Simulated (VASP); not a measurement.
# Settings for Cd: RPA pressure from two volumes

Cd, Im-3m (no. 229), 1 atom in the cell. PBE, RPA total energies; PAW potentials Cd_GW (PBE set). VASP 6.6.1.

Wanted: pressure from correlation alone within 0.3 GPa.

Long-wave limit: left out; k mesh of the exchange step: 8 × 8 × 8; Volumes (share of the given one): 0.97, 1.03.

## k mesh of the correlation step

| k mesh of the correlation step | Pressure from correlation alone (GPa) | Time (s) |
|---|---|---|
| 2x2x2 | -6.82 | 206 |
| 3x3x3 | -12.62 | 216 |
| 4x4x4 | 1.39 | 268 |
| 6x6x6 (reference) | -5.99 | 535 |

## Question

The rows run from the loosest to the tightest. For each series: choose the loosest value from which every tighter one stays within the tolerance.

## Answer

- k mesh of the correlation step: 6x6x6, the tightest run, since the next looser one is off by more than the tolerance (convergence isn't shown beyond it)

## The input

INCAR.step1:
```
ISMEAR = 0 ; SIGMA = 0.1
EDIFF = 1E-8 ; PREC = Accurate
LASPH = True ; LREAL = False
LCHARG = False ; ENCUT = 300
GGA = PE ; LWAVE = True
ALGO = Normal ; KPAR = 4
```

INCAR.step2:
```
ISMEAR = 0 ; SIGMA = 0.1
EDIFF = 1E-8 ; PREC = Accurate
LASPH = True ; LREAL = False
LCHARG = False ; ENCUT = 300
GGA = PE ; ALGO = Eigenval
NELM = 1 ; LWAVE = False
PRECFOCK = Fast ; LHFCALC = True
AEXX = 1.0 ; ALDAC = 0.0
AGGAC = 0.0 ; KPAR = 4
```

INCAR.step3:
```
ISMEAR = 0 ; SIGMA = 0.1
EDIFF = 1E-8 ; PREC = Accurate
LASPH = True ; LREAL = False
LCHARG = False ; ENCUT = 300
GGA = PE ; ALGO = ACFDT
NOMEGA = 16 ; LWAVE = False
PRECFOCK = Fast
```

KPOINTS.step1:
```
k-points
0
Gamma
  8 8 8
```

KPOINTS.step3:
```
Automatic mesh
0
Gamma
  6 6 6
  0 0 0
```

POSCAR.step1:
```
Cd
1.0
   -1.7662973131      1.7662973131      1.7662973131
    1.7662973131     -1.7662973131      1.7662973131
    1.7662973131      1.7662973131     -1.7662973131
Cd
1
Direct
    0.0000000000      0.0000000000      0.0000000000
```

POSCAR.step4:
```
Cd
1.0
   -1.8019897035      1.8019897035      1.8019897035
    1.8019897035     -1.8019897035      1.8019897035
    1.8019897035      1.8019897035     -1.8019897035
Cd
1
Direct
    0.0000000000      0.0000000000      0.0000000000
```

Commands (each step's output is kept before the next begins):
```
cat potpaw_PBE.64/Cd_GW/POTCAR > POTCAR
cp INCAR.step1 INCAR
cp KPOINTS.step1 KPOINTS
cp POSCAR.step1 POSCAR
mpirun -np 4 vasp_std > vasp.out
cp INCAR.step2 INCAR
mpirun -np 4 vasp_std > vasp.out
rm WAVECAR CHG
cp INCAR.step3 INCAR
cp KPOINTS.step3 KPOINTS
mpirun -np 4 vasp_std > vasp.out
rm WAVECAR CHG
cp INCAR.step1 INCAR
cp KPOINTS.step1 KPOINTS
cp POSCAR.step4 POSCAR
mpirun -np 4 vasp_std > vasp.out
cp INCAR.step2 INCAR
mpirun -np 4 vasp_std > vasp.out
rm WAVECAR CHG
cp INCAR.step3 INCAR
cp KPOINTS.step3 KPOINTS
mpirun -np 4 vasp_std > vasp.out
```

The chosen input took VASP 6.6.1 535 s on 4 cores (Intel Xeon Platinum 8175M @ 2.50GHz (Skylake/Cascade Lake)), a shared host.
